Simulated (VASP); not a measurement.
# WSe2 in VASP: single point with r2SCAN

Aim: the single point of WSe2 with r2SCAN.

All numbers are computed with VASP 6.6.1; they aren't measurements. Logs are shortened: lines on timing, memory, paths and dates and some standing lists are left out, and cuts for length are marked.

## Step 1: The cell of the first run

The typed cell holds 6 atoms: a = 3.250 Å, b = 3.250 Å, c = 12.826 Å, α = 90.00°, β = 90.00°, γ = 120.00°.

## Step 2: Single point, r2SCAN

POSCAR

```
WSe2
1.0
    3.2499273815      0.0000000281      0.0000000000
   -1.6249637140      2.8145196581      0.0000000000
    0.0000000000      0.0000000000     12.8261208300
W Se
2 4
Direct
    0.6674601257      0.3325398743      0.7500000000
    0.3325398743      0.6674601257      0.2500000000
    0.3342170042      0.6656157318      0.8822648755
    0.6656157318      0.3342170042      0.3822648755
    0.3343842682      0.6657829958      0.6177351245
    0.6657829958      0.3343842682      0.1177351245
```

INCAR.step1

```
  ALGO = Normal
  EDIFF = 1E-5
  ENCUT = 550
  GGA = PE
  GGA_COMPAT = F
  ISMEAR = -1
  LASPH = T
  LCHARG = F
  LREAL = F
  LWAVE = T
  NBANDS = 35
  NELM = 120
  PREC = Accurate
  SIGMA = 0.01
```

INCAR.step2

```
  ALGO = Normal
  EDIFF = 1E-6
  ENCUT = 550
  GGA_COMPAT = F
  ISIF = 2
  ISMEAR = -1
  ISTART = 1
  LASPH = T
  LCHARG = F
  LMIXTAU = T
  LREAL = F
  LWAVE = F
  METAGGA = R2SCAN
  NBANDS = 35
  NELM = 120
  PREC = Accurate
  SIGMA = 0.01
```

KPOINTS

```
Automatic mesh
0
Gamma
  4 4 1
  0.25 0.25 0.25
```

Potentials or basis: VASP PAW PBE potentials, release 64 (W_sv, Se).

Command:

```sh
cat potpaw_PBE.64/W_sv/POTCAR potpaw_PBE.64/Se/POTCAR > POTCAR
cp INCAR.step1 INCAR
mpirun -np 1 vasp_std > vasp.out
cp INCAR.step2 INCAR
mpirun -np 1 vasp_std > vasp.out
```

OUTCAR:

```text
EDIFF = 1E-6
   ENCUT = 550
   ISIF = 2
   ISMEAR = -1
   ISTART = 1
   LASPH = T
   LREAL = F
   METAGGA = R2SCAN
   NELM = 120
   PREC = Accurate

 ion  position               nearest neighbor table
   1  0.667  0.333  0.750-   5 2.53   3 2.53   5 2.53   3 2.53   3 2.53   5 2.53
   2  0.333  0.667  0.250-   4 2.53   6 2.53   4 2.53   6 2.53   6 2.53   4 2.53
   3  0.334  0.666  0.882-   1 2.53   1 2.53   1 2.53
   4  0.666  0.334  0.382-   2 2.53   2 2.53   2 2.53
   5  0.334  0.666  0.618-   1 2.53   1 2.53   1 2.53
   6  0.666  0.334  0.118-   2 2.53   2 2.53   2 2.53

  LATTYP: Found a hexagonal cell.
 ALAT       =     3.2499273815
 C/A-ratio  =     3.9465869001

  Lattice vectors:

 A1 = (   3.2499273815,   0.0000000281,   0.0000000000)
 A2 = (  -1.6249637140,   2.8145196581,   0.0000000000)
 A3 = (   0.0000000000,   0.0000000000,  12.8261208300)

Analysis of symmetry for initial positions (statically):
=====================================================================
 Subroutine PRICEL returns:
 Original cell was already a primitive cell.

 Routine SETGRP: Setting up the symmetry group for a
 hexagonal supercell.

 Subroutine GETGRP returns: Found  4 space group operations
 (whereof  2 operations were pure point group operations)
 out of a pool of 24 trial point group operations.

The static configuration has the point symmetry S_2 .
 The point group associated with its full space group is C_2h.

Analysis of symmetry for dynamics (positions and initial velocities):
=====================================================================
 Subroutine PRICEL returns:
 Original cell was already a primitive cell.

 Routine SETGRP: Setting up the symmetry group for a
 hexagonal supercell.

 Subroutine GETGRP returns: Found  4 space group operations
 (whereof  2 operations were pure point group operations)
 out of a pool of 24 trial point group operations.

The dynamic configuration has the point symmetry S_2 .
 The point group associated with its full space group is C_2h.

 Subroutine INISYM returns: Found  4 space group operations
 (whereof  2 operations are pure point group operations),
 and found     1 'primitive' translations

----------------------------------------------------------------------------------------

                                     Primitive cell

  volume of cell :     117.3203

  direct lattice vectors                    reciprocal lattice vectors
     3.249927382  0.000000028  0.000000000     0.307699181  0.177650209  0.000000000
    -1.624963714  2.814519658  0.000000000    -0.000000003  0.355300412  0.000000000
     0.000000000  0.000000000 12.826120830     0.000000000  0.000000000  0.077965896

  length of vectors
     3.249927382  3.249927380 12.826120830     0.355300412  0.355300412  0.077965896

  position of ions in fractional coordinates (direct lattice)
     0.667460126  0.332539874  0.750000000
     0.332539874  0.667460126  0.250000000
     0.334217004  0.665615732  0.882264875
     0.665615732  0.334217004  0.382264875
     0.334384268  0.665782996  0.617735125
     0.665782996  0.334384268  0.117735125

  ion indices of the primitive-cell ions
   primitive index   ion index
                 1           1
                 2           2
                 3           3
                 4           4
                 5           5
                 6           6

----------------------------------------------------------------------------------------

 KPOINTS: Automatic mesh

Automatic generation of k-mesh.
 Grid dimensions read from file:
 generate k-points for:    4    4    1

 Generating k-lattice:

  Cartesian coordinates                     Fractional coordinates (reciprocal lattice)
     0.076924795  0.044412552  0.000000000     0.250000000  0.000000000  0.000000000
    -0.000000001  0.088825103  0.000000000     0.000000000  0.250000000  0.000000000
     0.000000000  0.000000000  0.077965896     0.000000000  0.000000000  1.000000000

  Length of vectors
     0.088825103  0.088825103  0.077965896

  Shift w.r.t. Gamma in fractional coordinates (k-lattice)
     0.250000000  0.250000000  0.250000000

 Subroutine IBZKPT returns following result:
 ===========================================

 Found     52 irreducible k-points:

 Following reciprocal coordinates:
            Coordinates               Weight
  0.062500  0.062500  0.250000      2.000000
 -0.062500  0.125000  0.250000      4.000000
 -0.125000  0.062500  0.250000      4.000000
 -0.062500 -0.062500  0.250000      2.000000
  0.312500  0.062500  0.250000      4.000000
 -0.062500  0.375000  0.250000      4.000000
[... 16 lines left out ...]
  0.312500  0.312500  0.250000      2.000000
 -0.312500 -0.375000  0.250000      4.000000
 [... further k-points ...]
   k-points           NKPTS =     52   k-points in BZ     NKDIM =     52   number of bands    NBANDS=     35
   number of dos      NEDOS =    301   number of ions     NIONS =      6
   total plane-waves  NPLWV =  76832
   dimension x,y,z NGX =    28 NGY =   28 NGZ =   98
   dimension x,y,z NGXF=    56 NGYF=   56 NGZF=  196
   ions per type =               2   4
   NGX,Y,Z   is equivalent  to a cutoff of  14.32, 14.32, 12.70 a.u.
   NGXF,Y,Z  is equivalent  to a cutoff of  28.65, 28.65, 25.40 a.u.
 SYSTEM =  unknown system
   PREC   = accura    normal or accurate (medium, high low for compatibility)
   ISTART =      1    job   : 0-new  1-cont  2-samecut
   ICHARG =      0    charge: 1-file 2-atom 10-const
   ISPIN  =      1    spin polarized calculation?
   LNONCOLLINEAR =      F non collinear calculations
   LSORBIT =      F    spin-orbit coupling
   LASPH  =      T    aspherical Exc in radial PAW
   ENCUT  =  550.0 eV  40.42 Ry    6.36 a.u.   6.21  6.21 24.53*2*pi/ulx,y,z
   NELM   =    120;   NELMIN=  2; NELMDL=  0     # of ELM steps
   EDIFF  = 0.1E-05   stopping-criterion for ELM
   LREAL  =      F    real-space projection
[... 7 lines left out ...]
   TEBEG  =    0.0;   TEEND  =   0.0 temperature during run
   PSTRESS=    0.0 pullay stress
   NELECT =      52.0000    total number of electrons
   NUPDOWN=      -1.0000    fix difference up-down
   EMIN   =  10.00;   EMAX   =-10.00  energy-range for DOS
   EFERMI =   0.00;   METHOD = LEGACY
   ISMEAR =    -1;   SIGMA  =   0.01  broadening in eV -4-tet -1-fermi 0-gaus
   EFERMI_NEDOS =   21; number of points for ismear=-14 and -15
   IALGO  =     38    algorithm
   IMIX   =      4    mixing-type and parameters
     AMIX     =   0.40;   BMIX     =  1.00
     AMIX_MAG =   1.60;   BMIX_MAG =  1.00
  volume/ion in A,a.u.               =      19.55       131.95
  Fermi-wavevector in a.u.,A,eV,Ry     =   1.248202  2.358760 21.197987  1.558008
  Thomas-Fermi vector in A             =   2.382299
   LORBIT       =      0    0 simple, 1 ext, 2 COOP (PROOUT), +10 PAW based schemes
   METAGGA = R2SCAN    functional components
   LHFCALC =     F    Hartree Fock is set to
   AEXX    =    0.0000 exact exchange contribution
   IVDW    =     0    specifies the selected vdW correction
   LEPSILON=     F    determine dielectric tensor
   LRPA    =     F    only Hartree local field effects (RPA)
 non-spin polarized calculation
  energy-cutoff  :      550.00
  volume of cell :      117.32
 maximum number of plane-waves:      3444
 NGX is ok and might be reduce to    28
   NGX = 13   NGY = 13   NGZ = 49

 number of electron      52.0000003 magnetization

 Free energy of the ion-electron system (eV)
  ---------------------------------------------------
  ext. energy  EPLUGINS =         0.00000000
  ---------------------------------------------------
  free energy    TOTEN  =      -163.38075053 eV

  energy without entropy =     -163.38075053  energy(sigma->0) =     -163.38075053

 E-fermi :   6.4777     XC(G=0): -11.6452

 val. band max:        6.1836132893   @ k =  -0.3125  -0.3750   0.2500
 cond. band min:       7.5889440305   @ k =   0.1875   0.1875   0.2500
 fundamental gap:      1.4053307412
 Fermi energy:         6.4776526864

 k-point     1 :       0.0625    0.0625    0.2500
  band No.  band energies     occupation
      1     -69.7828      2.00000
      2     -69.7828      2.00000
      3     -33.3978      2.00000
      4     -33.3978      2.00000
      5     -33.2641      2.00000
      6     -33.2641      2.00000
[... 27 lines left out ...]
     34       9.7624      0.00000
     35      12.7882      0.00000

 k-point     2 :      -0.0625    0.1250    0.2500
  band No.  band energies     occupation
      1     -69.7828      2.00000
      2     -69.7828      2.00000
      3     -33.3978      2.00000
      4     -33.3978      2.00000
      5     -33.2643      2.00000
      6     -33.2643      2.00000
[... 27 lines left out ...]
     34       9.7538      0.00000
     35      12.7881      0.00000

 k-point     3 :      -0.1250    0.0625    0.2500
  band No.  band energies     occupation
      1     -69.7828      2.00000
      2     -69.7828      2.00000
      3     -33.3978      2.00000
      4     -33.3978      2.00000
      5     -33.2643      2.00000
      6     -33.2643      2.00000
[... 27 lines left out ...]
     34       9.7537      0.00000
     35      12.7880      0.00000

 k-point     4 :      -0.0625   -0.0625    0.2500
  band No.  band energies     occupation
      1     -69.7828      2.00000
      2     -69.7828      2.00000
      3     -33.3978      2.00000
      4     -33.3978      2.00000
      5     -33.2641      2.00000
      6     -33.2641      2.00000
[... 27 lines left out ...]
     34       9.7622      0.00000
     35      12.7881      0.00000

 k-point     5 :       0.3125    0.0625    0.2500
  band No.  band energies     occupation
      1     -69.7731      2.00000
      2     -69.7731      2.00000
      3     -33.4514      2.00000
      4     -33.4514      2.00000
      5     -33.3600      2.00000
      6     -33.3600      2.00000
[... 638 lines left out ...]
 k-point    22 :      -0.1250    0.1875    0.2500
  band No.  band energies     occupation
      1     -69.7808      2.00000
      2     -69.7808      2.00000
      3     -33.3903      2.00000
      4     -33.3903      2.00000
      5     -33.3021      2.00000
      6     -33.3021      2.00000
[... 27 lines left out ...]
     34      10.1225      0.00000
     35      13.4258      0.00000

 k-point    23 :       0.3125    0.3125    0.2500
  band No.  band energies     occupation
      1     -69.7685      2.00000
      2     -69.7685      2.00000
      3     -33.4490      2.00000
      4     -33.4490      2.00000
      5     -33.4062      2.00000
      6     -33.4062      2.00000
[... 27 lines left out ...]
     34      11.4982      0.00000
     35      12.5951      0.00000

 k-point    24 :      -0.3125   -0.3750    0.2500
  band No.  band energies     occupation
      1     -69.7685      2.00000
      2     -69.7685      2.00000
      3     -33.4492      2.00000
      4     -33.4492      2.00000
      5     -33.4060      2.00000
      6     -33.4060      2.00000
[... 27 lines left out ...]
     34      11.4934      0.00000
     35      12.6159      0.00000

 [... further k-points ...]
[... 5 lines left out ...]
  --------------------------------------------------------------------------------------
  -------------------------------------------------------------------------------------
  Total        3.8809450      3.8634646      0.9140587     -0.0151384      0.0131567      0.0075960
  in kB       52.9998687     52.7611496     12.4827823     -0.2067367      0.1796741      0.1037348
  external PRESSURE =      39.4146002 kB  Pullay stress =       0.0000000 kB

 VOLUME and BASIS-vectors are now :
 -----------------------------------------------------------------------------
  energy-cutoff  :      550.00
  volume of cell :      117.32
      direct lattice vectors                 reciprocal lattice vectors
     3.249927382  0.000000028  0.000000000     0.307699181  0.177650209  0.000000000
    -1.624963714  2.814519658  0.000000000    -0.000000003  0.355300412  0.000000000
     0.000000000  0.000000000 12.826120830     0.000000000  0.000000000  0.077965896

 POSITION                                       TOTAL-FORCE (eV/Angst)
 -----------------------------------------------------------------------------------
      1.62883      0.93594      9.61959         0.014206     -0.008202      0.000000
     -0.00387      1.87858      3.20653        -0.014206      0.008202      0.000000
      0.00458      1.87339     11.31604        -0.008206      0.007552     -0.315876
      1.62011      0.94066      4.90298         0.010643     -0.003331     -0.315876
      0.00485      1.87386      7.92315        -0.010643      0.003331      0.315876
      1.62038      0.94113      1.51008         0.008206     -0.007552      0.315876
 -----------------------------------------------------------------------------------
    total drift:                                0.000000      0.000000      0.000000

  FREE ENERGIE OF THE ION-ELECTRON SYSTEM (eV)
  ---------------------------------------------------
  free  energy   TOTEN  =      -163.3807505318 eV

  energy  without entropy=     -163.3807505318  energy(sigma->0) =     -163.38075053
```

It took 20 min on 1 thread of Intel Xeon 8259CL, shared host; peak memory 0.41 GiB.

Results:

| Quantity | Value |
| --- | --- |
| Free energy | -163.3808 eV |
| Pressure | 3.9 GPa |
| Largest force | 0.316 eV/Å |
| Band gap on the k mesh | 1.41 eV (least direct gap 1.96 eV) |

Forces in eV/Å, atoms in the order of the input:
```
W    0.014 -0.008  0.000
W   -0.014  0.008  0.000
Se  -0.008  0.008 -0.316
Se   0.011 -0.003 -0.316
Se  -0.011  0.003  0.316
Se   0.008 -0.008  0.316
```

Stress tensor (GPa, compression positive):
```
 5.30 -0.02  0.01
-0.02  5.28  0.02
 0.01  0.02  1.25
```

Caveat: the k points lie up to 0.56 Å⁻¹ apart; the PAW data sets were made with another functional, which shifts forces and pressure a little; spin-orbit coupling is left out, which moves the levels of the heavy elements; a shifted mesh leaves out Γ, where band edges can lie.
